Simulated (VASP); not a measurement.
# YSc (P-6m2) in VASP: further runs

The runs below take YSc through single point, with PBEsol.

All numbers are computed with VASP 6.6.1; they aren't measurements. Logs are shortened: lines on timing, memory, paths and dates and some standing lists are left out, and cuts for length are marked.

### 1 The cell of the first run

Symmetry: P-6m2, No. 187, hexagonal system. Conventional cell: a = 3.399 Å, b = 3.399 Å, c = 5.218 Å, α = 90.00°, β = 90.00°, γ = 120.00°. Y (site symmetry -6m2) has 6 Sc at 3.26 Å and 6 Y at 3.40 Å within 4.3 Å. Sc (site symmetry -6m2) has 6 Y at 3.26 Å and 6 Sc at 3.40 Å within 4.3 Å.

### 2 Single point, PBEsol

INCAR

```
SYSTEM = YSc
  ALGO = Normal
  EDIFF = 1E-7
  ENCUT = 520
  GGA = PS
  ISIF = 2
  ISMEAR = -1
  LASPH = .True.
  LCHARG = .True.
  LELF = .True.
  LREAL = .False.
  LVHAR = .True.
  LWAVE = .False.
  NBANDS = 18
  NELM = 60
  PREC = Accurate
  SIGMA = 0.1
```

KPOINTS

```
k-points
0
Gamma
  9 9 6
  0 0 0
```

POSCAR

```
YSc
1.0
    3.3986829050      0.0000000000      0.0000000000
   -1.6993414525      2.9433455599      0.0000000000
    0.0000000000      0.0000000000      5.2176166312
Y Sc
1 1
Direct
    0.0000000000      0.0000000000      0.0000000000
    0.3333333333      0.6666666667      0.5000000000
```

Potentials or basis: VASP PAW PBE potentials, release 64 (Y_sv, Sc_sv).

The run is started by

```
> cat potpaw_PBE.64/Y_sv/POTCAR potpaw_PBE.64/Sc_sv/POTCAR > POTCAR
> mpirun -np 1 vasp_std > vasp.out
```

OUTCAR:

```text
SYSTEM = YSc
   EDIFF = 1E-7
   ENCUT = 520
   GGA = PS
   ISIF = 2
   ISMEAR = -1
   LASPH = .True.
   LREAL = .False.
   NELM = 60
   PREC = Accurate

 ion  position               nearest neighbor table
   1  0.000  0.000  0.000-   2 3.26   2 3.26   2 3.26   2 3.26   2 3.26   2 3.26
   2  0.333  0.667  0.500-   1 3.26   1 3.26   1 3.26   1 3.26   1 3.26   1 3.26

  LATTYP: Found a hexagonal cell.
 ALAT       =     3.3986829050
 C/A-ratio  =     1.5351878292

  Lattice vectors:

 A1 = (   3.3986829050,   0.0000000000,   0.0000000000)
 A2 = (  -1.6993414525,   2.9433455599,   0.0000000000)
 A3 = (   0.0000000000,   0.0000000000,   5.2176166312)

Analysis of symmetry for initial positions (statically):
=====================================================================
 Subroutine PRICEL returns:
 Original cell was already a primitive cell.

 Routine SETGRP: Setting up the symmetry group for a
 hexagonal supercell.

 Subroutine GETGRP returns: Found 12 space group operations
 (whereof 12 operations were pure point group operations)
 out of a pool of 24 trial point group operations.

The static configuration has the point symmetry D_3h.

Analysis of symmetry for dynamics (positions and initial velocities):
=====================================================================
 Subroutine PRICEL returns:
 Original cell was already a primitive cell.

 Routine SETGRP: Setting up the symmetry group for a
 hexagonal supercell.

 Subroutine GETGRP returns: Found 12 space group operations
 (whereof 12 operations were pure point group operations)
 out of a pool of 24 trial point group operations.

The dynamic configuration has the point symmetry D_3h.

 Subroutine INISYM returns: Found 12 space group operations
 (whereof 12 operations are pure point group operations),
 and found     1 'primitive' translations

----------------------------------------------------------------------------------------

                                     Primitive cell

  volume of cell :      52.1944

  direct lattice vectors                    reciprocal lattice vectors
     3.398682905  0.000000000  0.000000000     0.294231627  0.169874719  0.000000000
    -1.699341452  2.943345560  0.000000000     0.000000000  0.339749438  0.000000000
     0.000000000  0.000000000  5.217616631     0.000000000  0.000000000  0.191658389

  length of vectors
     3.398682905  3.398682753  5.217616631     0.339749423  0.339749438  0.191658389

  position of ions in fractional coordinates (direct lattice)
     0.000000000  0.000000000  0.000000000
     0.333333333  0.666666667  0.500000000

  ion indices of the primitive-cell ions
   primitive index   ion index
                 1           1
                 2           2

----------------------------------------------------------------------------------------

 KPOINTS: k-points

Automatic generation of k-mesh.
 Grid dimensions read from file:
 generate k-points for:    9    9    6

 Generating k-lattice:

  Cartesian coordinates                     Fractional coordinates (reciprocal lattice)
     0.032692403  0.018874969  0.000000000     0.111111111  0.000000000  0.000000000
     0.000000000  0.037749938  0.000000000     0.000000000  0.111111111  0.000000000
     0.000000000  0.000000000  0.031943065     0.000000000  0.000000000  0.166666667

  Length of vectors
     0.037749936  0.037749938  0.031943065

  Shift w.r.t. Gamma in fractional coordinates (k-lattice)
     0.000000000  0.000000000  0.000000000

 Subroutine IBZKPT returns following result:
 ===========================================

 Found     48 irreducible k-points:

 Following reciprocal coordinates:
            Coordinates               Weight
  0.000000  0.000000  0.000000      1.000000
  0.111111  0.000000  0.000000      6.000000
  0.222222 -0.000000  0.000000      6.000000
  0.333333  0.000000  0.000000      6.000000
  0.444444 -0.000000  0.000000      6.000000
  0.111111  0.111111  0.000000      6.000000
[... 16 lines left out ...]
  0.333333  0.222222  0.166667     24.000000
  0.333333  0.333333  0.166667      4.000000
 [... further k-points ...]
   k-points           NKPTS =     48   k-points in BZ     NKDIM =     48   number of bands    NBANDS=     18
   number of dos      NEDOS =    301   number of ions     NIONS =      2
   total plane-waves  NPLWV =  31360
   dimension x,y,z NGX =    28 NGY =   28 NGZ =   40
   dimension x,y,z NGXF=    56 NGYF=   56 NGZF=   80
   ions per type =               1   1
   NGX,Y,Z   is equivalent  to a cutoff of  13.70, 13.70, 12.74 a.u.
   NGXF,Y,Z  is equivalent  to a cutoff of  27.39, 27.39, 25.49 a.u.
 SYSTEM =  YSc
   PREC   = accura    normal or accurate (medium, high low for compatibility)
   ISTART =      0    job   : 0-new  1-cont  2-samecut
   ICHARG =      2    charge: 1-file 2-atom 10-const
   ISPIN  =      1    spin polarized calculation?
   LNONCOLLINEAR =      F non collinear calculations
   LSORBIT =      F    spin-orbit coupling
   LASPH  =      T    aspherical Exc in radial PAW
   ENCUT  =  520.0 eV  38.22 Ry    6.18 a.u.   6.32  6.32  9.70*2*pi/ulx,y,z
   NELM   =     60;   NELMIN=  2; NELMDL= -5     # of ELM steps
   EDIFF  = 0.1E-06   stopping-criterion for ELM
   LREAL  =      F    real-space projection
   EDIFFG = 0.1E-05   stopping-criterion for IOM
   NSW    =      0    number of steps for IOM
   IBRION =     -1    ionic relax: 0-MD 1-quasi-New 2-CG
   NFREE  =      0    steps in history (QN), initial steepest desc. (CG)
   ISIF   =      2    stress and relaxation
   ISYM   =      2    0-nonsym 1-usesym 2-fastsym
   POTIM  = 0.5000    time-step for ionic-motion
   TEBEG  =    0.0;   TEEND  =   0.0 temperature during run
   PSTRESS=    0.0 pullay stress
   NELECT =      22.0000    total number of electrons
   NUPDOWN=      -1.0000    fix difference up-down
   EMIN   =  10.00;   EMAX   =-10.00  energy-range for DOS
   EFERMI =   0.00;   METHOD = LEGACY
   ISMEAR =    -1;   SIGMA  =   0.10  broadening in eV -4-tet -1-fermi 0-gaus
   EFERMI_NEDOS =   21; number of points for ismear=-14 and -15
   IALGO  =     38    algorithm
   IMIX   =      4    mixing-type and parameters
     AMIX     =   0.40;   BMIX     =  1.00
     AMIX_MAG =   1.60;   BMIX_MAG =  1.00
  volume/ion in A,a.u.               =      26.10       176.11
  Fermi-wavevector in a.u.,A,eV,Ry     =   1.227461  2.319565 20.499361  1.506661
  Thomas-Fermi vector in A             =   2.362423
   LORBIT       =      0    0 simple, 1 ext, 2 COOP (PROOUT), +10 PAW based schemes
   GGA     = PS    functional components
   LHFCALC =     F    Hartree Fock is set to
   AEXX    =    0.0000 exact exchange contribution
   IVDW    =     0    specifies the selected vdW correction
   LEPSILON=     F    determine dielectric tensor
   LRPA    =     F    only Hartree local field effects (RPA)
 non-spin polarized calculation
  energy-cutoff  :      520.00
  volume of cell :       52.19
 maximum number of plane-waves:      1423
 NGX is ok and might be reduce to    28
   NGX = 13   NGY = 13   NGZ = 19

 number of electron      22.0000000 magnetization

 Free energy of the ion-electron system (eV)
  ---------------------------------------------------
  ext. energy  EPLUGINS =         0.00000000
  ---------------------------------------------------
  free energy    TOTEN  =       -13.37376536 eV

  energy without entropy =      -13.26149897  energy(sigma->0) =      -13.31763217

 E-fermi :   3.6982     XC(G=0): -10.1213

 val. band max:        3.6871817783   @ k =   0.2222  -0.0000   0.3333
 cond. band min:       3.7003409300   @ k =   0.3333   0.1111   0.1667
 fundamental gap:      0.0131591518
 Fermi energy:         3.6982242352

 k-point     1 :       0.0000    0.0000    0.0000
  band No.  band energies     occupation
      1     -45.5292      2.00000
      2     -38.3772      2.00000
      3     -24.3128      2.00000
      4     -24.1328      2.00000
      5     -24.1328      2.00000
      6     -18.4577      2.00000
[... 10 lines left out ...]
     17       6.1494      0.00000
     18       6.1494      0.00000

 k-point     2 :       0.1111    0.0000    0.0000
  band No.  band energies     occupation
      1     -45.5263      2.00000
      2     -38.3672      2.00000
      3     -24.3077      2.00000
      4     -24.1576      2.00000
      5     -24.1387      2.00000
      6     -18.4471      2.00000
[... 10 lines left out ...]
     17       6.2131      0.00000
     18       6.4259      0.00000

 k-point     3 :       0.2222   -0.0000    0.0000
  band No.  band energies     occupation
      1     -45.5190      2.00000
      2     -38.3419      2.00000
      3     -24.2950      2.00000
      4     -24.2198      2.00000
      5     -24.1536      2.00000
      6     -18.4202      2.00000
[... 10 lines left out ...]
     17       6.6927      0.00000
     18       7.2428      0.00000

 k-point     4 :       0.3333    0.0000    0.0000
  band No.  band energies     occupation
      1     -45.5107      2.00000
      2     -38.3130      2.00000
      3     -24.2898      2.00000
      4     -24.2806      2.00000
      5     -24.1705      2.00000
      6     -18.6202      2.00000
[... 10 lines left out ...]
     17       7.4569      0.00000
     18       8.4998      0.00000

 k-point     5 :       0.4444   -0.0000    0.0000
  band No.  band energies     occupation
      1     -45.5052      2.00000
      2     -38.2940      2.00000
      3     -24.3350      2.00000
      4     -24.2711      2.00000
      5     -24.1815      2.00000
      6     -18.7738      2.00000
[... 10 lines left out ...]
     17       8.2435      0.00000
     18       9.0236      0.00000

 k-point     6 :       0.1111    0.1111    0.0000
  band No.  band energies     occupation
      1     -45.5212      2.00000
      2     -38.3496      2.00000
      3     -24.2989      2.00000
      4     -24.1988      2.00000
      5     -24.1513      2.00000
      6     -18.4284      2.00000
[... 10 lines left out ...]
     17       6.4397      0.00000
     18       7.0511      0.00000

 k-point     7 :       0.2222    0.1111    0.0000
  band No.  band energies     occupation
      1     -45.5134      2.00000
      2     -38.3225      2.00000
      3     -24.2853      2.00000
      4     -24.2598      2.00000
      5     -24.1724      2.00000
      6     -18.5160      2.00000
[... 10 lines left out ...]
     17       6.9317      0.00000
     18       8.1745      0.00000

 k-point     8 :       0.3333    0.1111    0.0000
  band No.  band energies     occupation
      1     -45.5065      2.00000
      2     -38.2984      2.00000
      3     -24.3126      2.00000
      4     -24.2734      2.00000
      5     -24.1911      2.00000
      6     -18.6971      2.00000
[... 10 lines left out ...]
     17       7.6905      0.00000
     18       8.7977      0.00000
[... 229 lines left out ...]
     17       7.0463      0.00000
     18       8.0953      0.00000

 k-point    20 :       0.3333    0.1111    0.1667
  band No.  band energies     occupation
      1     -45.5065      2.00000
      2     -38.2984      2.00000
      3     -24.3136      2.00000
      4     -24.2738      2.00000
      5     -24.1910      2.00000
      6     -18.6947      2.00000
[... 10 lines left out ...]
     17       7.6955      0.00000
     18       8.3699      0.00000

 k-point    21 :       0.4444    0.1111    0.1667
  band No.  band energies     occupation
      1     -45.5038      2.00000
      2     -38.2889      2.00000
      3     -24.3344      2.00000
      4     -24.2697      2.00000
      5     -24.1984      2.00000
      6     -18.7644      2.00000
[... 10 lines left out ...]
     17       8.1049      0.00000
     18       8.3084      0.00000

 k-point    22 :       0.2222    0.2222    0.1667
  band No.  band energies     occupation
      1     -45.5070      2.00000
      2     -38.3002      2.00000
      3     -24.2944      2.00000
      4     -24.2745      2.00000
      5     -24.2054      2.00000
      6     -18.6284      2.00000
[... 10 lines left out ...]
     17       7.3860      0.00000
     18       8.2719      0.00000

 k-point    23 :       0.3333    0.2222    0.1667
  band No.  band energies     occupation
      1     -45.5028      2.00000
      2     -38.2856      2.00000
      3     -24.3103      2.00000
      4     -24.2682      2.00000
      5     -24.2329      2.00000
      6     -18.6815      2.00000
[... 10 lines left out ...]
     17       7.7390      0.00000
     18       8.1644      0.00000

 k-point    24 :       0.3333    0.3333    0.1667
  band No.  band energies     occupation
      1     -45.5014      2.00000
      2     -38.2805      2.00000
      3     -24.2805      2.00000
      4     -24.2779      2.00000
      5     -24.2660      2.00000
      6     -18.5782      2.00000
[... 10 lines left out ...]
     17       7.7769      0.00000
     18       8.1626      0.00000

 [... further k-points ...]

------------------------ aborting loop because EDIFF is reached ----------------------------------------

  FORCE on cell =-STRESS in cart. coord.  units (eV):
  Direction    XX          YY          ZZ          XY          YZ          ZX
  --------------------------------------------------------------------------------------
  -------------------------------------------------------------------------------------
  Total        0.7608589      0.7608589      0.9965978      0.0000000      0.0000000      0.0000000
  in kB       23.3555805     23.3555778     30.5918981      0.0000000      0.0000000      0.0000000
  external PRESSURE =      25.7676855 kB  Pullay stress =       0.0000000 kB

 VOLUME and BASIS-vectors are now :
 -----------------------------------------------------------------------------
  energy-cutoff  :      520.00
  volume of cell :       52.19
      direct lattice vectors                 reciprocal lattice vectors
     3.398682905  0.000000000  0.000000000     0.294231627  0.169874719  0.000000000
    -1.699341452  2.943345560  0.000000000     0.000000000  0.339749438  0.000000000
     0.000000000  0.000000000  5.217616631     0.000000000  0.000000000  0.191658389

 POSITION                                       TOTAL-FORCE (eV/Angst)
 -----------------------------------------------------------------------------------
      0.00000      0.00000      0.00000         0.000000      0.000000      0.000000
     -0.00000      1.96223      2.60881        -0.000000     -0.000000      0.000000
 -----------------------------------------------------------------------------------
    total drift:                                0.000000      0.000000     -0.000000

  FREE ENERGIE OF THE ION-ELECTRON SYSTEM (eV)
  ---------------------------------------------------
  free  energy   TOTEN  =       -13.3737653578 eV

  energy  without entropy=      -13.2614989736  energy(sigma->0) =      -13.31763217
```

Wall time 56 s (1 thread of Intel Xeon 8259CL, shared host); peak memory 0.22 GiB.

What came out:

```yaml
Free_energy: -13.3738 eV
Pressure: 2.6 GPa
Band_gap_on_the_k_mesh: zero (bands 11 and 12 overlap by 1.76 eV)
```

Stress tensor (GPa, compression positive):
```
2.34 0.00 0.00
0.00 2.34 0.00
0.00 0.00 3.06
```

Levels at points of the mesh, in eV from the Fermi level:
| k point | band 9 | band 10 | band 11 | band 12 | band 13 | band 14 |
| --- | --- | --- | --- | --- | --- | --- |
| (0.00, 0.00, 0.00) | -5.05 | -1.90 | 1.22 | 1.59 | 1.59 | 2.06 |
| (0.00, 0.00, 0.50) | -3.47 | -3.31 | 0.98 | 1.10 | 1.45 | 1.45 |

Caveat: the PAW data sets were made with another functional, which shifts forces and pressure a little.

### 3 Single point, PBEsol

This run uses another cell than the first one, of 26.82 Å³/atom.

INCAR

```
SYSTEM = YSc
PREC = Accurate
ENCUT = 520
EDIFF = 1E-6
ISMEAR = -1
SIGMA = 0.1
LREAL = .False.
LASPH = .True.
NELM = 60
ALGO = Normal
ISIF = 2
LWAVE = .False.
LCHARG = .False.
GGA = PS
NBANDS = 18
```

KPOINTS

```
Automatic mesh
0
Gamma
  9 9 6
  0 0 0
```

POSCAR

```
YSc
1.0
    3.4298652240      0.0000000000      0.0000000000
   -1.7149326120      2.9703502386      0.0000000000
    0.0000000000      0.0000000000      5.2654873477
Y Sc
1 1
Direct
    0.0000000000      0.0000000000      0.0000000000
    0.3333333333      0.6666666667      0.5000000000
```

Potentials or basis: VASP PAW PBE potentials, release 64 (Y_sv, Sc_sv).

The run is started by

```
> cat potpaw_PBE.64/Y_sv/POTCAR potpaw_PBE.64/Sc_sv/POTCAR > POTCAR
> mpirun -np 1 vasp_std > vasp.out
```

It took 56 s on 1 thread of Intel Xeon 8259CL, shared host; peak memory 0.22 GiB.

The run converged. Its results:

* Free energy: -13.3908 eV
* Pressure: 1.1 GPa
* Band gap on the k mesh: zero (bands 11 and 12 overlap by 1.66 eV)

Stress tensor (GPa, compression positive):
```
0.89 0.00 0.00
0.00 0.89 0.00
0.00 0.00 1.60
```

Levels at points of the mesh, in eV from the Fermi level:
| k point | band 8 | band 9 | band 10 | band 11 | band 12 | band 13 | band 14 | band 15 |
| --- | --- | --- | --- | --- | --- | --- | --- | --- |
| (0.00, 0.00, 0.00) | -21.84 | -5.01 | -1.86 | 1.12 | 1.56 | 1.56 | 2.02 | 2.28 |
| (0.00, 0.00, 0.50) | -21.84 | -3.46 | -3.30 | 0.96 | 1.09 | 1.43 | 1.43 | 1.58 |

Caveat: the PAW data sets were made with another functional, which shifts forces and pressure a little.

### 4 Single point, PBEsol

This run uses another cell than the first one, of 27.55 Å³/atom.

INCAR

```
PREC = Accurate
ENCUT = 520
EDIFF = 1E-6
ISMEAR = -1
SIGMA = 0.1
LREAL = False
LASPH = True
NELM = 80
ALGO = Normal
ISIF = 2
LWAVE = False
LCHARG = False
GGA = PS
NBANDS = 18
```

KPOINTS

```
Automatic mesh
0
Gamma
  9 9 6
```

POSCAR

```
YSc
1.0
    3.4604906411      0.0000000000      0.0000000000
   -1.7302453205      2.9968726263      0.0000000000
    0.0000000000      0.0000000000      5.3125031153
Y Sc
1 1
Direct
    0.0000000000      0.0000000000      0.0000000000
    0.3333333333      0.6666666667      0.5000000000
```

The run is started by

```
> cat potpaw_PBE.64/Y_sv/POTCAR potpaw_PBE.64/Sc_sv/POTCAR > POTCAR
> mpirun -np 1 vasp_std > vasp.out
```

It took 55 s on 1 thread of Intel Xeon 8259CL, shared host; peak memory 0.23 GiB.

Results (log left out):

- Free energy: -13.3953 eV
- Pressure: -0.2 GPa
- Band gap on the k mesh: zero (bands 11 and 12 overlap by 1.58 eV)

Stress tensor (GPa, compression positive):
```
-0.41  0.00  0.00
 0.00 -0.41  0.00
 0.00  0.00  0.28
```

Levels at points of the mesh, in eV from the Fermi level:
```tsv
k point	band 8	band 9	band 10	band 11	band 12	band 13	band 14	band 15
(0.00, 0.00, 0.00)	-21.93	-4.96	-1.81	1.04	1.53	1.53	1.98	2.23
(0.00, 0.00, 0.50)	-21.93	-3.45	-3.29	0.94	1.09	1.40	1.40	1.55
```

Caveat: the PAW data sets were made with another functional, which shifts forces and pressure a little.

(Continued in part 2 of 2.)
